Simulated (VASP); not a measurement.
# Si11GeN15 (a cell with a defect) in VASP: notebook, part 3 of 3

VASP 6.6.1. The steps go on from the part before.

## (5) Single point, LDA

Contents of INCAR:

```
SYSTEM = Si11GeN15
PREC = Accurate
ENCUT = 520
EDIFF = 1E-6
ISMEAR = -1
SIGMA = 0.01
LREAL = .False.
LASPH = .True.
NELM = 120
ALGO = Normal
ISIF = 2
LWAVE = .False.
LCHARG = .False.
GGA = CA
NELECT = 130.0
NBANDS = 86
GGA_COMPAT = .False.
```

Contents of KPOINTS:

```
Automatic mesh
0
Gamma
  1 1 1
  0.25 0.25 0.25
```

Contents of POSCAR:

```
Si11GeN15
1.0
    7.6633883300      0.0000000000      0.0000000000
   -3.8316941700      6.6366889800      0.0000000000
    0.0000000000      0.0000000000      5.8522780000
Si N Ge
11 15 1
Direct
    0.2471092700      0.8282845700      0.3515010100
    0.4063681800      0.2462832800      0.1246713100
    0.8276968600      0.5896670900      0.1272214100
    0.1534454600      0.4076945200      0.3720531500
    0.5953018500      0.7583935000      0.3668204800
    0.7638183900      0.1638505300      0.1261841600
    0.2482242100      0.8304207200      0.8961499500
    0.8645118300      0.6372551700      0.6261584300
    0.1541970800      0.4081153700      0.8755637900
    0.5959910100      0.7586491000      0.8813371200
    0.7610081800      0.1469954500      0.6256949300
    0.3366147100      0.6703818000      0.3791449200
    0.6659308200      0.3319052700      0.1353194900
    0.9862241700      0.7002732000      0.3739517400
    0.3241295700      0.9868264100      0.1251331300
    0.6544303700      0.6721092800      0.1244525900
    0.3004547500      0.2951881200      0.3612469900
    0.0175814200      0.3565146800      0.1235540500
    0.7226652500      0.0153560500      0.3714121100
    0.3368008500      0.6713891000      0.8660028100
    0.9851614000      0.6954431000      0.8792504600
    0.5780993100      1.2087267500      0.6372370100
    0.6446075200      0.6514900700      0.6238356700
    0.3034895700      0.2983464400      0.8880803200
    0.0123709300      0.3466384900      0.6237517000
    0.7242018300      0.0152198900      0.8798379300
    0.4339229000      0.3246187100      0.6241917800
```

Potentials or basis: VASP PAW LDA potentials, release 64 (Si, N, Ge_d).

On the command line:

```bash
cat potpaw_LDA.64/Si/POTCAR potpaw_LDA.64/N/POTCAR potpaw_LDA.64/Ge_d/POTCAR > POTCAR
mpirun -np 1 vasp_std > vasp.out
```

OUTCAR:

```text
SYSTEM = Si11GeN15
   PREC = Accurate
   ENCUT = 520
   EDIFF = 1E-6
   ISMEAR = -1
   LREAL = .False.
   LASPH = .True.
   NELM = 120
   ISIF = 2
   GGA = CA
   NELECT = 130.0

 ion  position               nearest neighbor table
   1  0.247  0.828  0.352-  12 1.67  15 1.69  14 1.74   7 2.66   4 2.93   5 2.97   8 3.01   3 3.09
                             2 3.10
   2  0.406  0.246  0.125-  24 1.74  17 1.74  13 1.76  15 1.76  27 2.97   3 2.98  27 2.98   7 3.09
                             1 3.10   6 3.10   4 3.13   9 3.13
   3  0.828  0.590  0.127-  13 1.73  16 1.73  21 1.80  14 1.80   8 2.94   8 2.95   2 2.98   5 3.02
                            10 3.03   6 3.05   1 3.09   7 3.11
   4  0.153  0.408  0.372-  18 1.72  17 1.73  25 1.75  12 1.79   9 2.91  27 2.93   1 2.93   9 2.95
                             6 2.98  11 3.04   5 3.10   2 3.13
   5  0.595  0.758  0.367-  19 1.71  16 1.72  12 1.75  23 1.84  10 2.84   1 2.97  11 3.00  10 3.01
                             3 3.02   6 3.05   8 3.06   4 3.10
   6  0.764  0.164  0.126-  18 1.76  19 1.76  26 1.77  13 1.79  11 2.93  11 2.93   4 2.98   9 3.00
                             3 3.05   5 3.05  10 3.06   2 3.10
   7  0.248  0.830  0.896-  20 1.67  15 1.70  21 1.75   1 2.66   9 2.95  10 2.98   8 3.00   2 3.09
                             3 3.11
   8  0.865  0.637  0.626-  14 1.68  21 1.68  23 1.74   3 2.94   3 2.95  27 2.95   7 3.00   1 3.01
                            10 3.04   5 3.06
   9  0.154  0.408  0.876-  18 1.72  24 1.73  25 1.75  20 1.79   4 2.91  27 2.92   7 2.95   4 2.95
                             6 3.00  11 3.03  10 3.10   2 3.13
  10  0.596  0.759  0.881-  26 1.70  16 1.72  20 1.75  23 1.84   5 2.84   7 2.98  11 2.99   5 3.01
                             3 3.03   8 3.04   6 3.06   9 3.10
  11  0.761  0.147  0.626-  22 1.69  19 1.74  26 1.74  25 1.76   6 2.93   6 2.93  10 2.99   5 3.00
                             9 3.03   4 3.04
  12  0.337  0.670  0.379-   1 1.67   5 1.75   4 1.79
  13  0.666  0.332  0.135-   3 1.73   2 1.76   6 1.79
  14  0.986  0.700  0.374-   8 1.68   1 1.74   3 1.80
  15  0.324  0.987  0.125-   1 1.69   7 1.70   2 1.76
  16  0.654  0.672  0.124-   5 1.72  10 1.72   3 1.73
  17  0.300  0.295  0.361-   4 1.73   2 1.74  27 1.80
  18  0.018  0.357  0.124-   4 1.72   9 1.72   6 1.76
  19  0.723  0.015  0.371-   5 1.71  11 1.74   6 1.76
  20  0.337  0.671  0.866-   7 1.67  10 1.75   9 1.79
  21  0.985  0.695  0.879-   8 1.68   7 1.75   3 1.80
  22  0.578  0.209  0.637-  11 1.69  27 1.73
  23  0.645  0.651  0.624-   8 1.74   5 1.84  10 1.84  27 2.20
[... 206 lines left out ...]
  volume of cell :      297.64
 maximum number of plane-waves:      8005
 NGX is ok and might be reduce to    60
   NGX = 29   NGY = 29   NGZ = 21

 number of electron     130.0000006 magnetization

 Free energy of the ion-electron system (eV)
  ---------------------------------------------------
  ext. energy  EPLUGINS =         0.00000000
  ---------------------------------------------------
  free energy    TOTEN  =      -252.91678337 eV

  energy without entropy =     -252.91678337  energy(sigma->0) =     -252.91678337

 E-fermi :   6.2580     XC(G=0): -10.9103

 val. band max:        6.0430803119   @ k =   0.2500   0.2500   0.2500
 cond. band min:       6.4816367330   @ k =  -0.2500  -0.2500   0.2500
 fundamental gap:      0.4385564211
 Fermi energy:         6.2579569912

 k-point     1 :       0.2500    0.2500    0.2500
  band No.  band energies     occupation
      1     -18.2546      2.00000
      2     -18.2081      2.00000
      3     -18.1700      2.00000
      4     -18.0875      2.00000
      5     -18.0593      2.00000
      6     -11.4463      2.00000
[... 469 lines left out ...]
     76      11.9064      0.00000
     77      11.9897      0.00000
 [bands above 77 left out]

------------------------ aborting loop because EDIFF is reached ----------------------------------------

  FORCE on cell =-STRESS in cart. coord.  units (eV):
  Direction    XX          YY          ZZ          XY          YZ          ZX
  --------------------------------------------------------------------------------------
  -------------------------------------------------------------------------------------
  Total      -38.9637752    -47.0847430    -36.8596340     -3.6498701     -0.1195775     -0.1987355
  in kB     -209.7366682   -253.4507260   -198.4103641    -19.6467513     -0.6436695     -1.0697662
  external PRESSURE =    -220.5325861 kB  Pullay stress =       0.0000000 kB

 VOLUME and BASIS-vectors are now :
 -----------------------------------------------------------------------------
  energy-cutoff  :      520.00
  volume of cell :      297.64
      direct lattice vectors                 reciprocal lattice vectors
     7.663388330  0.000000000  0.000000000     0.130490582  0.075338772  0.000000000
    -3.831694170  6.636688980  0.000000000     0.000000000  0.150677545  0.000000000
     0.000000000  0.000000000  5.852278000     0.000000000  0.000000000  0.170873632

 POSITION                                       TOTAL-FORCE (eV/Angst)
 -----------------------------------------------------------------------------------
     -1.28004      5.49707      2.05708        -0.141549     -0.107537     -0.033028
      2.17047      1.63451      0.72961        -0.178294     -0.046358      0.088689
      4.08354      3.91344      0.74454         0.036654      0.149423     -0.005175
     -0.38625      2.70574      2.17736        -0.011519      0.062028      0.040759
      1.65610      5.03322      2.14674        -0.024415     -0.114116     -0.007174
      5.22561      1.08743      0.73846         0.247581      0.099608     -0.056667
[... 19 lines left out ...]
      5.49152      0.10101      5.14906        -0.156471      0.123247      0.044057
      2.08148      2.15439      3.65294        -0.010228     -0.104612     -0.084901
 -----------------------------------------------------------------------------------
    total drift:                                0.000581     -0.000627      0.001006

  FREE ENERGIE OF THE ION-ELECTRON SYSTEM (eV)
  ---------------------------------------------------
  free  energy   TOTEN  =      -252.9167833748 eV

  energy  without entropy=     -252.9167833747  energy(sigma->0) =     -252.91678337
```

OSZICAR:

```text
N       E                     dE             d eps       ncg     rms          rms(c)
DAV:   1     0.899215656752E+03    0.89922E+03   -0.60856E+04  1420   0.185E+03
DAV:   2    -0.107552658665E+03   -0.10068E+04   -0.92703E+03  1268   0.598E+02
DAV:   3    -0.274616544606E+03   -0.16706E+03   -0.16429E+03  1156   0.156E+02
DAV:   4    -0.285561219561E+03   -0.10945E+02   -0.10869E+02  1296   0.450E+01
DAV:   5    -0.285960105594E+03   -0.39889E+00   -0.39825E+00  1352   0.771E+00    0.397E+01
DAV:   6    -0.253842800662E+03    0.32117E+02   -0.12614E+02  1464   0.416E+01    0.184E+01
DAV:   7    -0.253418020295E+03    0.42478E+00   -0.79234E+00  1312   0.925E+00    0.865E+00
DAV:   8    -0.253085493506E+03    0.33253E+00   -0.14300E+00  1376   0.472E+00    0.489E+00
DAV:   9    -0.252955982132E+03    0.12951E+00   -0.12224E+00  1328   0.306E+00    0.171E+00
DAV:  10    -0.252915979266E+03    0.40003E-01   -0.16036E-01  1240   0.147E+00    0.608E-01
DAV:  11    -0.252917191979E+03   -0.12127E-02   -0.35653E-02  1288   0.634E-01    0.468E-01
DAV:  12    -0.252916748626E+03    0.44335E-03   -0.30485E-03  1400   0.226E-01    0.224E-01
DAV:  13    -0.252916810109E+03   -0.61483E-04   -0.85210E-04  1256   0.106E-01    0.507E-02
DAV:  14    -0.252916783870E+03    0.26239E-04   -0.19339E-04  1312   0.473E-02    0.238E-02
DAV:  15    -0.252916783434E+03    0.43604E-06   -0.30725E-05  1296   0.211E-02    0.117E-02
DAV:  16    -0.252916783375E+03    0.59181E-07   -0.70740E-06  1200   0.110E-02
   1 F= -.25291678E+03 E0= -.25291678E+03  d E =-.769186E-10
```

stdout:

```text
POSCAR found type information on POSCAR SiN Ge
 POSCAR found :  3 types and      27 ions
 scaLAPACK will be used
 -----------------------------------------------------------------------------
|                                                                             |
|                                                                             |
|     You have a (more or less) 'large supercell' and for larger cells it     |
|     might be more efficient to use real-space projection operators.         |
|     Therefore, try LREAL= Auto in the INCAR file.                           |
|     Mind: For very accurate calculation, you might also keep the            |
|     reciprocal projection scheme (i.e. LREAL=.FALSE.).                      |
|                                                                             |
 -----------------------------------------------------------------------------

 LDA part: xc-table for (Slater(with rela. corr.)+CA(PZ))
 , standard interpolation
 POSCAR, INCAR and KPOINTS ok, starting setup
 FFT: planning ... GRIDC
 FFT: planning ... GRID_SOFT
 FFT: planning ... GRID
 WAVECAR not read
 entering main loop
 the old and the new charge density differ
 old charge density:   133.00000 new  130.00000
    0.397E+01
```

Run time: 6.2 min. Hardware: 1 thread of Intel Xeon 8259CL, shared host; peak memory 0.38 GiB.

What came out:

- Free energy: -252.9168 eV
- Largest force: 0.361 eV/Å

Forces on the atoms (eV/Å):
```
Si  -0.142 -0.108 -0.033
Si  -0.178 -0.046  0.089
Si   0.037  0.149 -0.005
Si  -0.012  0.062  0.041
Si  -0.024 -0.114 -0.007
Si   0.248  0.100 -0.057
Si  -0.117 -0.219  0.076
Si   0.097  0.145  0.030
Si  -0.107  0.157 -0.051
Si  -0.124 -0.200  0.057
Si   0.058  0.198  0.010
N    0.033 -0.083 -0.043
N    0.037  0.026 -0.194
N    0.055 -0.218 -0.048
N    0.026 -0.137 -0.060
N   -0.026  0.060 -0.007
N    0.296  0.156  0.134
N   -0.088 -0.149  0.057
N   -0.174  0.038 -0.007
N    0.089 -0.029  0.132
N    0.040 -0.022 -0.060
N   -0.031  0.140 -0.017
N    0.020  0.051  0.059
N    0.174  0.101 -0.102
N   -0.020 -0.078  0.048
N   -0.156  0.123  0.044
Ge  -0.010 -0.105 -0.085
```

Caveat: the k points lie up to 1.07 Å⁻¹ apart; the cell carries a net charge on a neutralising background, which shifts energy and pressure; the cell is charged against a uniform background, so pressure and absolute levels hang on convention.
